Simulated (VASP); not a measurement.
# YPO4 (I4_1/amd) in VASP: notebook, part 2 of 2

VASP 6.6.1.

### Step 3. Single point, r2SCAN (12.33 Å³/atom)

This run uses another cell than the first one, of 12.33 Å³/atom.

POSCAR

```
YPO4
1.0
   -3.4962675630      3.4962675630      3.0249475795
    3.4962675630     -3.4962675630      3.0249475795
    3.4962675630      3.4962675630     -3.0249475795
Y P O
2 2 8
Direct
    0.7500000000      0.2500000000      0.5000000000
    0.0000000000      0.0000000000      0.0000000000
    0.5000000000      0.5000000000      0.0000000000
    0.2500000000      0.7500000000      0.5000000000
    0.1675956824      0.3404496097      0.8271460728
    0.0904496097      0.7633035369      0.6728539272
    0.5133035369      0.3404496097      0.1728539272
    0.0904496097      0.4175956824      0.3271460728
    0.5824043176      0.9095503903      0.6728539272
    0.6595503903      0.8324043176      0.1728539272
    0.2366964631      0.9095503903      0.3271460728
    0.6595503903      0.4866964631      0.8271460728
```

INCAR.step1

```
SYSTEM = YPO4
ALGO = Normal ; EDIFF = 1E-4
ENCUT = 520 ; GGA = PE
ISMEAR = 0 ; LASPH = .True.
LCHARG = .False. ; LREAL = .False.
LWAVE = .True. ; NBANDS = 52
NELM = 60 ; PREC = Accurate
SIGMA = 0.02
```

INCAR.step2

```
SYSTEM = YPO4
ALGO = Normal ; EDIFF = 1E-6
ENCUT = 520 ; ISIF = 2
ISMEAR = 0 ; ISTART = 1
LASPH = .True. ; LCHARG = .True.
LELF = .True. ; LMIXTAU = .True.
LREAL = .False. ; LVHAR = .True.
LWAVE = .False. ; METAGGA = R2SCAN
NBANDS = 52 ; NELM = 60
PREC = Accurate ; SIGMA = 0.02
```

KPOINTS

```
k-points
0
Gamma
  6 6 6
  0 0 0
```

Potentials or basis: VASP PAW PBE potentials, release 64 (Y_sv, P, O).

On the command line:

```
> cat potpaw_PBE.64/Y_sv/POTCAR potpaw_PBE.64/P/POTCAR potpaw_PBE.64/O/POTCAR > POTCAR
> cp INCAR.step1 INCAR
> mpirun -np 1 vasp_std > vasp.out
> cp INCAR.step2 INCAR
> mpirun -np 1 vasp_std > vasp.out
```

OUTCAR:

```text
SYSTEM = YPO4
   EDIFF = 1E-6
   ENCUT = 520
   ISIF = 2
   ISMEAR = 0
   ISTART = 1
   LASPH = .True.
   LREAL = .False.
   METAGGA = R2SCAN
   NELM = 60
   PREC = Accurate

 ion  position               nearest neighbor table
   1  0.750  0.250  0.500-   5 2.35  10 2.35   7 2.35  12 2.35   8 2.39   9 2.39   6 2.39  11 2.39
                             4 3.02   4 3.02   2 3.81   2 3.81   2 3.81   2 3.81
   2  0.000  0.000  0.000-   8 2.35   9 2.35   6 2.35  11 2.35  10 2.39   5 2.39   7 2.39  12 2.39
                             3 3.02   3 3.02   1 3.81   1 3.81   1 3.81   1 3.81
   3  0.500  0.500  0.000-   7 1.55  12 1.55  10 1.55   5 1.55   2 3.02   2 3.02
   4  0.250  0.750  0.500-   6 1.55  11 1.55   9 1.55   8 1.55   1 3.02   1 3.02
   5  0.168  0.340  0.827-   3 1.55   1 2.35   2 2.39
   6  0.090  0.763  0.673-   4 1.55   2 2.35   1 2.39
   7  0.513  0.340  0.173-   3 1.55   1 2.35   2 2.39
   8  0.090  0.418  0.327-   4 1.55   2 2.35   1 2.39
   9  0.582  0.910  0.673-   4 1.55   2 2.35   1 2.39
  10  0.660  0.832  0.173-   3 1.55   1 2.35   2 2.39
  11  0.237  0.910  0.327-   4 1.55   2 2.35   1 2.39
  12  0.660  0.487  0.827-   3 1.55   1 2.35   2 2.39

  LATTYP: Found a body centered tetragonal cell.
 ALAT       =     6.9925351260
 C/A-ratio  =     0.8651933884

  Lattice vectors:

 A1 = (  -3.4962675630,   3.4962675630,   3.0249475795)
 A2 = (   3.4962675630,  -3.4962675630,   3.0249475795)
 A3 = (   3.4962675630,   3.4962675630,  -3.0249475795)

Analysis of symmetry for initial positions (statically):
=====================================================================
 Subroutine PRICEL returns:
 Original cell was already a primitive cell.

 Routine SETGRP: Setting up the symmetry group for a
 body centered tetragonal supercell.

 Subroutine GETGRP returns: Found 16 space group operations
 (whereof  8 operations were pure point group operations)
 out of a pool of 16 trial point group operations.

The static configuration has the point symmetry D_2d.
 The point group associated with its full space group is D_4h.

Analysis of symmetry for dynamics (positions and initial velocities):
=====================================================================
 Subroutine PRICEL returns:
 Original cell was already a primitive cell.

 Routine SETGRP: Setting up the symmetry group for a
 body centered tetragonal supercell.

 Subroutine GETGRP returns: Found 16 space group operations
 (whereof  8 operations were pure point group operations)
 out of a pool of 16 trial point group operations.

The dynamic configuration has the point symmetry D_2d.
 The point group associated with its full space group is D_4h.

 Subroutine INISYM returns: Found 16 space group operations
 (whereof  8 operations are pure point group operations),
 and found     1 'primitive' translations

----------------------------------------------------------------------------------------

                                     Primitive cell

  volume of cell :     147.9065
[... 89 lines left out ...]
 -0.166667 -0.333333  0.166667      8.000000
 [... further k-points ...]
   k-points           NKPTS =     30   k-points in BZ     NKDIM =     30   number of bands    NBANDS=     52
   number of dos      NEDOS =    301   number of ions     NIONS =     12
   total plane-waves  NPLWV = 110592
   dimension x,y,z NGX =    48 NGY =   48 NGZ =   48
   dimension x,y,z NGXF=    96 NGYF=   96 NGZF=   96
   ions per type =               2   2   8
   NGX,Y,Z   is equivalent  to a cutoff of  13.77, 13.77, 13.77 a.u.
   NGXF,Y,Z  is equivalent  to a cutoff of  27.53, 27.53, 27.53 a.u.
 SYSTEM =  YPO4
   PREC   = accura    normal or accurate (medium, high low for compatibility)
   ISTART =      1    job   : 0-new  1-cont  2-samecut
   ICHARG =      0    charge: 1-file 2-atom 10-const
   ISPIN  =      1    spin polarized calculation?
   LNONCOLLINEAR =      F non collinear calculations
   LSORBIT =      F    spin-orbit coupling
   LASPH  =      T    aspherical Exc in radial PAW
   ENCUT  =  520.0 eV  38.22 Ry    6.18 a.u.  10.78 10.78 10.78*2*pi/ulx,y,z
   NELM   =     60;   NELMIN=  2; NELMDL=  0     # of ELM steps
   EDIFF  = 0.1E-05   stopping-criterion for ELM
   LREAL  =      F    real-space projection
   EDIFFG = 0.1E-04   stopping-criterion for IOM
   NSW    =      0    number of steps for IOM
   IBRION =     -1    ionic relax: 0-MD 1-quasi-New 2-CG
   NFREE  =      0    steps in history (QN), initial steepest desc. (CG)
   ISIF   =      2    stress and relaxation
   ISYM   =      2    0-nonsym 1-usesym 2-fastsym
   POTIM  = 0.5000    time-step for ionic-motion
   TEBEG  =    0.0;   TEEND  =   0.0 temperature during run
   PSTRESS=    0.0 pullay stress
   NELECT =      80.0000    total number of electrons
   NUPDOWN=      -1.0000    fix difference up-down
   EMIN   =  10.00;   EMAX   =-10.00  energy-range for DOS
   EFERMI =   0.00;   METHOD = LEGACY
   ISMEAR =     0;   SIGMA  =   0.02  broadening in eV -4-tet -1-fermi 0-gaus
   EFERMI_NEDOS =   21; number of points for ismear=-14 and -15
   IALGO  =     38    algorithm
   IMIX   =      4    mixing-type and parameters
     AMIX     =   0.40;   BMIX     =  1.00
     AMIX_MAG =   1.60;   BMIX_MAG =  1.00
  volume/ion in A,a.u.               =      12.33        83.18
  Fermi-wavevector in a.u.,A,eV,Ry     =   1.333856  2.520623 24.207120  1.779173
  Thomas-Fermi vector in A             =   2.462683
   LORBIT       =      0    0 simple, 1 ext, 2 COOP (PROOUT), +10 PAW based schemes
   METAGGA = R2SCAN    functional components
   LHFCALC =     F    Hartree Fock is set to
   AEXX    =    0.0000 exact exchange contribution
   IVDW    =     0    specifies the selected vdW correction
   LEPSILON=     F    determine dielectric tensor
   LRPA    =     F    only Hartree local field effects (RPA)
 non-spin polarized calculation
 Gauss-broadening in eV      SIGMA  =   0.02
  energy-cutoff  :      520.00
  volume of cell :      147.91
 maximum number of plane-waves:      4018
 NGX is ok and might be reduce to    48
   NGX = 21   NGY = 21   NGZ = 21

 number of electron      79.9999994 magnetization

 Free energy of the ion-electron system (eV)
  ---------------------------------------------------
  ext. energy  EPLUGINS =         0.00000000
  ---------------------------------------------------
  free energy    TOTEN  =      -146.25177173 eV

  energy without entropy =     -146.25177173  energy(sigma->0) =     -146.25177173

 E-fermi :   1.8383     XC(G=0): -10.8832

 val. band max:        1.6599351275   @ k =   0.0000   0.0000   0.0000
 cond. band min:       8.1313998475   @ k =  -0.3333   0.3333   0.0000
 fundamental gap:      6.4714647199
 Fermi energy:         1.8383440615

 k-point     1 :       0.0000    0.0000    0.0000
  band No.  band energies     occupation
      1     -39.6199      2.00000
      2     -39.5896      2.00000
      3     -19.6943      2.00000
      4     -19.6568      2.00000
      5     -19.4858      2.00000
      6     -19.4858      2.00000
[... 1309 lines left out ...]
     51      11.2456      0.00000
     52      12.0056      0.00000

 [... further k-points ...]

------------------------ aborting loop because EDIFF is reached ----------------------------------------

  FORCE on cell =-STRESS in cart. coord.  units (eV):
  Direction    XX          YY          ZZ          XY          YZ          ZX
  --------------------------------------------------------------------------------------
  -------------------------------------------------------------------------------------
  Total       -4.2800372     -4.2800372     -3.9780075      0.0000000      0.0000000      0.0000000
  in kB      -46.3629391    -46.3629391    -43.0912420      0.0000000      0.0000000      0.0000000
  external PRESSURE =     -45.2723734 kB  Pullay stress =       0.0000000 kB

 VOLUME and BASIS-vectors are now :
 -----------------------------------------------------------------------------
  energy-cutoff  :      520.00
  volume of cell :      147.91
      direct lattice vectors                 reciprocal lattice vectors
    -3.496267563  3.496267563  3.024947580     0.000000000  0.143009650  0.165292121
     3.496267563 -3.496267563  3.024947580     0.143009650  0.000000000  0.165292121
     3.496267563  3.496267563 -3.024947580     0.143009650  0.143009650  0.000000000

 POSITION                                       TOTAL-FORCE (eV/Angst)
 -----------------------------------------------------------------------------------
      0.00000      3.49627      1.51247         0.000000     -0.000000     -0.000000
      0.00000      0.00000      0.00000         0.000000     -0.000000     -0.000000
      0.00000      0.00000      3.02495         0.000000     -0.000000     -0.000000
      3.49627      0.00000      1.51247         0.000000     -0.000000     -0.000000
      3.49627      2.28758     -0.96526         0.000000      0.087397      0.080123
      4.70495      0.00000      0.54721        -0.087397     -0.000000      0.080123
      0.00000      1.20869      2.05968         0.000000     -0.087397      0.080123
      2.28758      0.00000      0.54721         0.087397      0.000000      0.080123
      3.49627      1.20869      2.47774         0.000000     -0.087397     -0.080123
      1.20869     -0.00000      3.99021        -0.087397     -0.000000     -0.080123
      3.49627     -1.20869      2.47774         0.000000      0.087397     -0.080123
      2.28758      3.49627      0.96526         0.087397      0.000000     -0.080123
 -----------------------------------------------------------------------------------
    total drift:                               -0.000000     -0.000000      0.000000

  FREE ENERGIE OF THE ION-ELECTRON SYSTEM (eV)
  ---------------------------------------------------
  free  energy   TOTEN  =      -146.2517717273 eV

  energy  without entropy=     -146.2517717273  energy(sigma->0) =     -146.25177173
```

Run time: 34 min. Hardware: 1 thread of Intel Xeon 8259CL, shared host; peak memory 0.49 GiB.

Results:

```
Free energy            : -146.2518 eV
Pressure               : -4.5 GPa
Largest force          : 0.119 eV/Å
Band gap on the k mesh : 6.47 eV (least direct gap 6.64 eV)
```

Forces on the atoms (eV/Å):
```
Y    0.000  0.000  0.000
Y    0.000  0.000  0.000
P    0.000  0.000  0.000
P    0.000  0.000  0.000
O    0.000  0.087  0.080
O   -0.087  0.000  0.080
O    0.000 -0.087  0.080
O    0.087  0.000  0.080
O    0.000 -0.087 -0.080
O   -0.087  0.000 -0.080
O    0.000  0.087 -0.080
O    0.087  0.000 -0.080
```

Caveat: the cell stands under tension; the PAW data sets were made with another functional, which shifts forces and pressure a little. A k mesh can miss the band edges.

### Step 4. Single point, r2SCAN (10.53 Å³/atom)

This run uses another cell than the first one, of 10.53 Å³/atom.

POSCAR

```
YPO4
1.0
   -3.2858021103      3.2858021103      2.9261043788
    3.2858021103     -3.2858021103      2.9261043788
    3.2858021103      3.2858021103     -2.9261043788
Y P O
2 2 8
Direct
    0.7500000000      0.2500000000      0.5000000000
    0.0000000000      0.0000000000      0.0000000000
    0.5000000000      0.5000000000      0.0000000000
    0.2500000000      0.7500000000      0.5000000000
    0.1596290722      0.3401784215      0.8194506506
    0.0901784215      0.7707277709      0.6805493494
    0.5207277709      0.3401784215      0.1805493494
    0.0901784215      0.4096290722      0.3194506506
    0.5903709278      0.9098215785      0.6805493494
    0.6598215785      0.8403709278      0.1805493494
    0.2292722291      0.9098215785      0.3194506506
    0.6598215785      0.4792722291      0.8194506506
```

INCAR.step1

```
SYSTEM = YPO4
PREC = Accurate
ENCUT = 520
ISMEAR = 0
SIGMA = 0.02
LREAL = .FALSE.
LASPH = .TRUE.
NELM = 100
NBANDS = 52
GGA = PE
ALGO = Normal
EDIFF = 1E-4
LWAVE = .TRUE.
LCHARG = .FALSE.
```

INCAR.step2

```
SYSTEM = YPO4
PREC = Accurate
ENCUT = 520
EDIFF = 1E-7
ISMEAR = 0
SIGMA = 0.02
LREAL = .FALSE.
LASPH = .TRUE.
NELM = 100
ALGO = Normal
ISIF = 2
LWAVE = .FALSE.
LCHARG = .FALSE.
METAGGA = R2SCAN
LMIXTAU = .TRUE.
NBANDS = 52
ISTART = 1
```

KPOINTS

```
regular mesh
0
G
  6 6 6
  0 0 0
```

On the command line:

```
> cat potpaw_PBE.64/Y_sv/POTCAR potpaw_PBE.64/P/POTCAR potpaw_PBE.64/O/POTCAR > POTCAR
> cp INCAR.step1 INCAR
> mpirun -np 1 vasp_std > vasp.out
> cp INCAR.step2 INCAR
> mpirun -np 1 vasp_std > vasp.out
```

Wall time 8.9 min (1 thread of Intel Xeon 6975P-C (Granite Rapids), shared host); peak memory 0.39 GiB.

The run converged. Its results:

```yaml
Free_energy: -145.0911 eV
Pressure: 25.4 GPa
Largest_force: 0.173 eV/Å
Band_gap_on_the_k_mesh: 7.22 eV (least direct gap 7.54 eV)
```

Forces on the atoms (eV/Å):
```
Y    0.000  0.000  0.000
Y    0.000  0.000  0.000
P    0.000  0.000  0.000
P    0.000  0.000  0.000
O    0.000  0.120  0.124
O   -0.120  0.000  0.124
O    0.000 -0.120  0.124
O    0.120  0.000  0.124
O    0.000 -0.120 -0.124
O   -0.120  0.000 -0.124
O    0.000  0.120 -0.124
O    0.120  0.000 -0.124
```

Stress tensor (GPa, compression positive):
```
25.27  0.00  0.00
 0.00 25.27  0.00
 0.00  0.00 25.55
```

Levels at points of the mesh, in eV from the valence-band top:
| k point | band 38 | band 39 | band 40 | band 41 | band 42 | band 43 |
| --- | --- | --- | --- | --- | --- | --- |
| (0.00, 0.00, 0.00) | -0.59 | -0.59 | 0.00 | 7.67 | 7.90 | 8.66 |
| (0.50, 0.00, 0.00) | -0.81 | -0.28 | -0.07 | 7.76 | 7.97 | 8.47 |
| (0.50, 0.50, 0.00) | -0.85 | -0.59 | -0.59 | 7.35 | 7.35 | 8.51 |
| (0.50, 0.50, 0.50) | -1.34 | -0.71 | -0.71 | 8.44 | 8.44 | 8.99 |

Caveat: the cell stands under pressure; the PAW data sets were made with another functional, which shifts forces and pressure a little. A k mesh can miss the band edges.

### Step 5. Single point, r2SCAN (10.89 Å³/atom)

This run uses another cell than the first one, of 10.89 Å³/atom.

POSCAR

```
YPO4
1.0
   -3.3261608824      3.3261608824      2.9528734787
    3.3261608824     -3.3261608824      2.9528734787
    3.3261608824      3.3261608824     -2.9528734787
Y P O
2 2 8
Direct
    0.7500000000      0.2500000000      0.5000000000
    0.0000000000      0.0000000000      0.0000000000
    0.5000000000      0.5000000000      0.0000000000
    0.2500000000      0.7500000000      0.5000000000
    0.1612464554      0.3404681652      0.8207782902
    0.0904681652      0.7696898750      0.6792217098
    0.5196898750      0.3404681652      0.1792217098
    0.0904681652      0.4112464554      0.3207782902
    0.5887535446      0.9095318348      0.6792217098
    0.6595318348      0.8387535446      0.1792217098
    0.2303101250      0.9095318348      0.3207782902
    0.6595318348      0.4803101250      0.8207782902
```

INCAR.step1

```
SYSTEM = YPO4
ALGO = Normal
EDIFF = 1E-4
ENCUT = 520
GGA = PE
ISMEAR = 0
LASPH = .TRUE.
LCHARG = .FALSE.
LREAL = .FALSE.
LWAVE = .TRUE.
NBANDS = 52
NELM = 60
PREC = Accurate
SIGMA = 0.02
```

INCAR.step2

```
SYSTEM = YPO4
ALGO = Normal
EDIFF = 1E-7
ENCUT = 520
ISIF = 2
ISMEAR = 0
ISTART = 1
LASPH = .TRUE.
LCHARG = .TRUE.
LELF = .TRUE.
LMIXTAU = .TRUE.
LREAL = .FALSE.
LVHAR = .TRUE.
LWAVE = .FALSE.
METAGGA = R2SCAN
NBANDS = 52
NELM = 60
PREC = Accurate
SIGMA = 0.02
```

KPOINTS

```
k-points
0
G
  6 6 6
  0 0 0
```

On the command line:

```
> cat potpaw_PBE.64/Y_sv/POTCAR potpaw_PBE.64/P/POTCAR potpaw_PBE.64/O/POTCAR > POTCAR
> cp INCAR.step1 INCAR
> mpirun -np 1 vasp_std > vasp.out
> cp INCAR.step2 INCAR
> mpirun -np 1 vasp_std > vasp.out
```

Run time: 9.6 min. Hardware: 1 thread of Intel Xeon 6975P-C (Granite Rapids), shared host; peak memory 0.39 GiB.

It converged, with:

| Item | Value |
| --- | --- |
| Free energy | -145.6748 eV |
| Pressure | 16.9 GPa |
| Largest force | 0.156 eV/Å |
| Band gap on the k mesh | 7.06 eV (least direct gap 7.35 eV) |

Forces in eV/Å, atoms in the order of the input:
```
Y    0.000  0.000  0.000
Y    0.000  0.000  0.000
P    0.000  0.000  0.000
P    0.000  0.000  0.000
O    0.000  0.112  0.109
O   -0.112  0.000  0.109
O    0.000 -0.112  0.109
O    0.112  0.000  0.109
O    0.000 -0.112 -0.109
O   -0.112  0.000 -0.109
O    0.000  0.112 -0.109
O    0.112  0.000 -0.109
```

Stress tensor (GPa, compression positive):
```
16.83  0.00  0.00
 0.00 16.83  0.00
 0.00  0.00 17.06
```

Levels at points of the mesh, in eV from the valence-band top:
```csv
k point,band 37,band 38,band 39,band 40,band 41,band 42,band 43,band 44
"(0.00, 0.00, 0.00)",-0.62,-0.57,-0.57,0.00,7.45,7.62,8.40,8.48
"(0.50, 0.00, 0.00)",-0.95,-0.80,-0.26,-0.09,7.56,7.76,8.26,8.57
"(0.50, 0.50, 0.00)",-0.82,-0.82,-0.56,-0.56,7.18,7.18,8.32,8.32
"(0.50, 0.50, 0.50)",-1.26,-1.26,-0.72,-0.72,8.16,8.16,8.73,8.73
```

Caveat: the cell stands under pressure; the PAW data sets were made with another functional, which shifts forces and pressure a little.

### Step 6. The runs side by side

```csv
cell,gap on the mesh (eV),pressure (GPa),largest force (eV/Å)
"a = 5.737 Å, angles 106.0, 106.0, 116.6°, 12 atoms, atomic positions A",6.61,-0.7,0.12
"a = 5.796 Å, angles 105.8, 105.8, 117.1°, 12 atoms, atomic positions B",6.47,-4.5,0.12
"a = 5.491 Å, angles 106.5, 106.5, 115.6°, 12 atoms, atomic positions C",7.22,25.4,0.17
"a = 5.554 Å, angles 106.4, 106.4, 115.8°, 12 atoms, atomic positions D",7.06,16.9,0.16
```

Alike in all rows: task single point; level r2SCAN; potentials or basis VASP PAW PBE potentials, release 64 (Y_sv, P, O); no spin polarisation; k mesh 6 × 6 × 6; cutoff (eV) 520; smearing gaussian 0.02 eV.

Caveats: the PAW data sets were made with another functional, which shifts forces and pressure a little; the cell stands under pressure (at least some runs); the cell stands under tension (at least some runs).

Absolute energies hang on the potentials; compare differences alone.
